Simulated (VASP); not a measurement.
# TaO2F (P4_2/mmc) in VASP: single point with PBEsol

Aim: the single point of TaO2F with PBEsol.

All numbers are computed with VASP 6.6.1; they aren't measurements. Logs are shortened: lines on timing, memory, paths and dates and some standing lists are left out, and cuts for length are marked.

**1. The cell of the first run**

Symmetry: P4_2/mmc, No. 131, tetragonal system. The conventional cell has a = 3.981 Å, b = 3.981 Å, c = 7.773 Å, α = 90.00°, β = 90.00°, γ = 90.00°. Ta (site symmetry mmm) has 4 O at 1.94 to 1.99 Å and 2 F at 1.99 Å within 2.6 Å. O (site symmetry -4m2) has 2 Ta at 1.94 Å within 2.6 Å. Within 2.6 Å of O (site symmetry mmm) lie 2 Ta at 1.99 Å. F (site symmetry mmm) has 2 Ta at 1.99 Å within 2.6 Å.

**2. Single point, PBEsol**

File INCAR:

```
SYSTEM = TaO2F
  ALGO = Normal
  EDIFF = 1E-6
  ENCUT = 700
  GGA = PS
  GGA_COMPAT = .FALSE.
  ISIF = 2
  ISMEAR = 0
  ISYM = 0
  LASPH = .TRUE.
  LCHARG = .TRUE.
  LELF = .TRUE.
  LREAL = Auto
  LVHAR = .TRUE.
  LWAVE = .FALSE.
  NBANDS = 78
  NELM = 120
  PREC = Accurate
  SIGMA = 0.1
```

File KPOINTS:

```
Automatic mesh
0
Gamma
  2 2 2
  0.5 0.5 0.5
```

File POSCAR:

```
TaO2F
1.0
    3.9811680000     -3.9811680000      0.0000000000
    3.9811680000      3.9811680000      0.0000000000
    0.0000000000      0.0000000000      7.7734880000
Ta O F
4 8 4
Direct
    0.0000000000      0.0000000000      0.0000000000
    0.5000000000      0.5000000000      0.0000000000
    0.0000000000      0.0000000000      0.5000000000
    0.5000000000      0.5000000000      0.5000000000
    0.0000000000      0.0000000000      0.2500000000
    0.5000000000      0.5000000000      0.2500000000
    0.0000000000      0.0000000000      0.7500000000
    0.5000000000      0.5000000000      0.7500000000
    0.2500000000      0.2500000000      0.0000000000
    0.7500000000      0.7500000000      0.0000000000
    0.7500000000      0.2500000000      0.5000000000
    0.2500000000      0.7500000000      0.5000000000
    0.7500000000      0.2500000000      0.0000000000
    0.2500000000      0.7500000000      0.0000000000
    0.2500000000      0.2500000000      0.5000000000
    0.7500000000      0.7500000000      0.5000000000
```

Potentials or basis: VASP PAW PBE potentials, release 64 (Ta_sv_GW, O, F).

Run with:

```sh
cat potpaw_PBE.64/Ta_sv_GW/POTCAR potpaw_PBE.64/O/POTCAR potpaw_PBE.64/F/POTCAR > POTCAR
mpirun -np 1 vasp_std > vasp.out
```

OUTCAR:

```text
SYSTEM = TaO2F
   EDIFF = 1E-6
   ENCUT = 700
   GGA = PS
   ISIF = 2
   ISMEAR = 0
   ISYM = 0
   LASPH = .TRUE.
   LREAL = Auto
   NELM = 120
   PREC = Accurate

 ion  position               nearest neighbor table
   1  0.000  0.000  0.000-   5 1.94   7 1.94   9 1.99  10 1.99  13 1.99  14 1.99
   2  0.500  0.500  0.000-   6 1.94   8 1.94   9 1.99  10 1.99  13 1.99  14 1.99
   3  0.000  0.000  0.500-   5 1.94   7 1.94  11 1.99  12 1.99  15 1.99  16 1.99
   4  0.500  0.500  0.500-   6 1.94   8 1.94  11 1.99  12 1.99  15 1.99  16 1.99
   5  0.000  0.000  0.250-   1 1.94   3 1.94
   6  0.500  0.500  0.250-   2 1.94   4 1.94
   7  0.000  0.000  0.750-   1 1.94   3 1.94
   8  0.500  0.500  0.750-   2 1.94   4 1.94
   9  0.250  0.250  0.000-   1 1.99   2 1.99
  10  0.750  0.750  0.000-   1 1.99   2 1.99
  11  0.750  0.250  0.500-   3 1.99   4 1.99
  12  0.250  0.750  0.500-   3 1.99   4 1.99
  13  0.750  0.250  0.000-   1 1.99   2 1.99
  14  0.250  0.750  0.000-   1 1.99   2 1.99
  15  0.250  0.250  0.500-   3 1.99   4 1.99
  16  0.750  0.750  0.500-   3 1.99   4 1.99

IMPORTANT INFORMATION: All symmetrisations will be switched off!
NOSYMM: (Re-)initialisation of all symmetry stuff for point group C_1.

----------------------------------------------------------------------------------------

                                     Primitive cell

  volume of cell :     246.4149

  direct lattice vectors                    reciprocal lattice vectors
     3.981168000 -3.981168000  0.000000000     0.125591284 -0.125591284  0.000000000
     3.981168000  3.981168000  0.000000000     0.125591284  0.125591284  0.000000000
     0.000000000  0.000000000  7.773488000     0.000000000  0.000000000  0.128642380

  length of vectors
     5.630221780  5.630221780  7.773488000     0.177612897  0.177612897  0.128642380

  position of ions in fractional coordinates (direct lattice)
     0.000000000  0.000000000  0.000000000
     0.500000000  0.500000000  0.000000000
     0.000000000  0.000000000  0.500000000
     0.500000000  0.500000000  0.500000000
     0.000000000  0.000000000  0.250000000
     0.500000000  0.500000000  0.250000000
[... 8 lines left out ...]
     0.250000000  0.250000000  0.500000000
     0.750000000  0.750000000  0.500000000

  ion indices of the primitive-cell ions
   primitive index   ion index
                 1           1
                 2           2
                 3           3
                 4           4
                 5           5
                 6           6
[... 8 lines left out ...]
                15          15
                16          16

----------------------------------------------------------------------------------------
[... 58 lines left out ...]
   TEBEG  =    0.0;   TEEND  =   0.0 temperature during run
   PSTRESS=    0.0 pullay stress
   NELECT =     128.0000    total number of electrons
   NUPDOWN=      -1.0000    fix difference up-down
   EMIN   =  10.00;   EMAX   =-10.00  energy-range for DOS
   EFERMI =   0.00;   METHOD = LEGACY
   ISMEAR =     0;   SIGMA  =   0.10  broadening in eV -4-tet -1-fermi 0-gaus
   EFERMI_NEDOS =   21; number of points for ismear=-14 and -15
   IALGO  =     38    algorithm
   IMIX   =      4    mixing-type and parameters
     AMIX     =   0.40;   BMIX     =  1.00
     AMIX_MAG =   1.60;   BMIX_MAG =  1.00
  volume/ion in A,a.u.               =      15.40       103.93
  Fermi-wavevector in a.u.,A,eV,Ry     =   1.316000  2.486879 23.563326  1.731856
  Thomas-Fermi vector in A             =   2.446143
   LORBIT       =      0    0 simple, 1 ext, 2 COOP (PROOUT), +10 PAW based schemes
   GGA     = PS    functional components
   LHFCALC =     F    Hartree Fock is set to
   AEXX    =    0.0000 exact exchange contribution
   IVDW    =     0    specifies the selected vdW correction
   LEPSILON=     F    determine dielectric tensor
   LRPA    =     F    only Hartree local field effects (RPA)
 non-spin polarized calculation
 Gauss-broadening in eV      SIGMA  =   0.10
  energy-cutoff  :      700.00
  volume of cell :      246.41
 maximum number of plane-waves:     10358
 NGX is ok and might be reduce to    50
   NGX = 25   NGY = 25   NGZ = 33

 number of electron     127.9999966 magnetization

 Free energy of the ion-electron system (eV)
  ---------------------------------------------------
  ext. energy  EPLUGINS =         0.00000000
  ---------------------------------------------------
  free energy    TOTEN  =      -156.04850020 eV

  energy without entropy =     -156.04850020  energy(sigma->0) =     -156.04850020

 E-fermi :   1.5818     XC(G=0):  -9.3400

 val. band max:        0.9064101415   @ k =   0.2500   0.2500   0.2500
 cond. band min:       3.8556800480   @ k =   0.2500  -0.2500   0.2500
 fundamental gap:      2.9492699065
 Fermi energy:         1.5818189004

 k-point     1 :       0.2500    0.2500    0.2500
  band No.  band energies     occupation
      1     -66.9568      2.00000
      2     -66.9562      2.00000
      3     -66.9560      2.00000
      4     -66.9554      2.00000
      5     -33.8777      2.00000
      6     -33.7796      2.00000
[... 305 lines left out ...]
     75       6.4822      0.00000
     76       6.5213      0.00000
 [bands above 76 left out]

------------------------ aborting loop because EDIFF is reached ----------------------------------------

  FORCE on cell =-STRESS in cart. coord.  units (eV):
  Direction    XX          YY          ZZ          XY          YZ          ZX
  --------------------------------------------------------------------------------------
  -------------------------------------------------------------------------------------
  Total       -7.8683813     -7.8672114     -8.3383593     -0.0000001     -0.0000039      0.0000015
  in kB      -51.1598240    -51.1522173    -54.2155978     -0.0000008     -0.0000256      0.0000095
  external PRESSURE =     -52.1758797 kB  Pullay stress =       0.0000000 kB

 VOLUME and BASIS-vectors are now :
 -----------------------------------------------------------------------------
  energy-cutoff  :      700.00
  volume of cell :      246.41
      direct lattice vectors                 reciprocal lattice vectors
     3.981168000 -3.981168000  0.000000000     0.125591284 -0.125591284  0.000000000
     3.981168000  3.981168000  0.000000000     0.125591284  0.125591284  0.000000000
     0.000000000  0.000000000  7.773488000     0.000000000  0.000000000  0.128642380

 POSITION                                       TOTAL-FORCE (eV/Angst)
 -----------------------------------------------------------------------------------
      0.00000      0.00000      0.00000        -0.000056     -0.000005      0.000091
      3.98117      0.00000      0.00000         0.000055      0.000003      0.000101
      0.00000      0.00000      3.88674        -0.000009      0.000032     -0.000097
      3.98117      0.00000      3.88674         0.000008     -0.000026     -0.000100
      0.00000      0.00000      1.94337         0.000007      0.000005     -0.000010
      3.98117      0.00000      1.94337        -0.000003     -0.000005     -0.000012
[... 8 lines left out ...]
      1.99058      0.00000      3.88674        -0.000001     -0.000002     -0.000016
      5.97175      0.00000      3.88674        -0.000000     -0.000001     -0.000016
 -----------------------------------------------------------------------------------
    total drift:                               -0.000007      0.000025     -0.000110

  FREE ENERGIE OF THE ION-ELECTRON SYSTEM (eV)
  ---------------------------------------------------
  free  energy   TOTEN  =      -156.0485001959 eV

  energy  without entropy=     -156.0485001959  energy(sigma->0) =     -156.04850020
```

OSZICAR:

```text
N       E                     dE             d eps       ncg     rms          rms(c)
DAV:   1     0.144084139369E+04    0.14408E+04   -0.86627E+04   624   0.200E+03
DAV:   2    -0.614772789211E+02   -0.15023E+04   -0.14648E+04   850   0.456E+02
DAV:   3    -0.189521609704E+03   -0.12804E+03   -0.12735E+03   736   0.139E+02
[... 11 lines left out ...]
DAV:  15    -0.156048478142E+03   -0.26283E-03   -0.28990E-04   704   0.802E-02    0.206E-01
DAV:  16    -0.156048491773E+03   -0.13631E-04   -0.42786E-05   728   0.279E-02    0.130E-01
DAV:  17    -0.156048497852E+03   -0.60787E-05   -0.73507E-06   608   0.951E-03    0.175E-01
DAV:  18    -0.156048499569E+03   -0.17174E-05   -0.33537E-06   592   0.788E-03    0.202E-02
DAV:  19    -0.156048500196E+03   -0.62677E-06   -0.44048E-07   384   0.290E-03
   1 F= -.15604850E+03 E0= -.15604850E+03  d E =-.869593E-21
```

Wall time 3.3 min (1 thread of AMD EPYC 7R13 (Zen 3), shared host); peak memory 0.42 GiB.

What came out:

```yaml
Free_energy: -156.0485 eV
Pressure: -5.2 GPa
Band_gap_on_the_k_mesh: 2.95 eV
```

Caveat: the k points lie up to 0.56 Å⁻¹ apart; the PAW data sets were made with another functional, which shifts forces and pressure a little; spin-orbit coupling is left out, which moves the levels of the heavy elements; a shifted mesh leaves out Γ, where band edges can lie. A k mesh can miss the band edges.
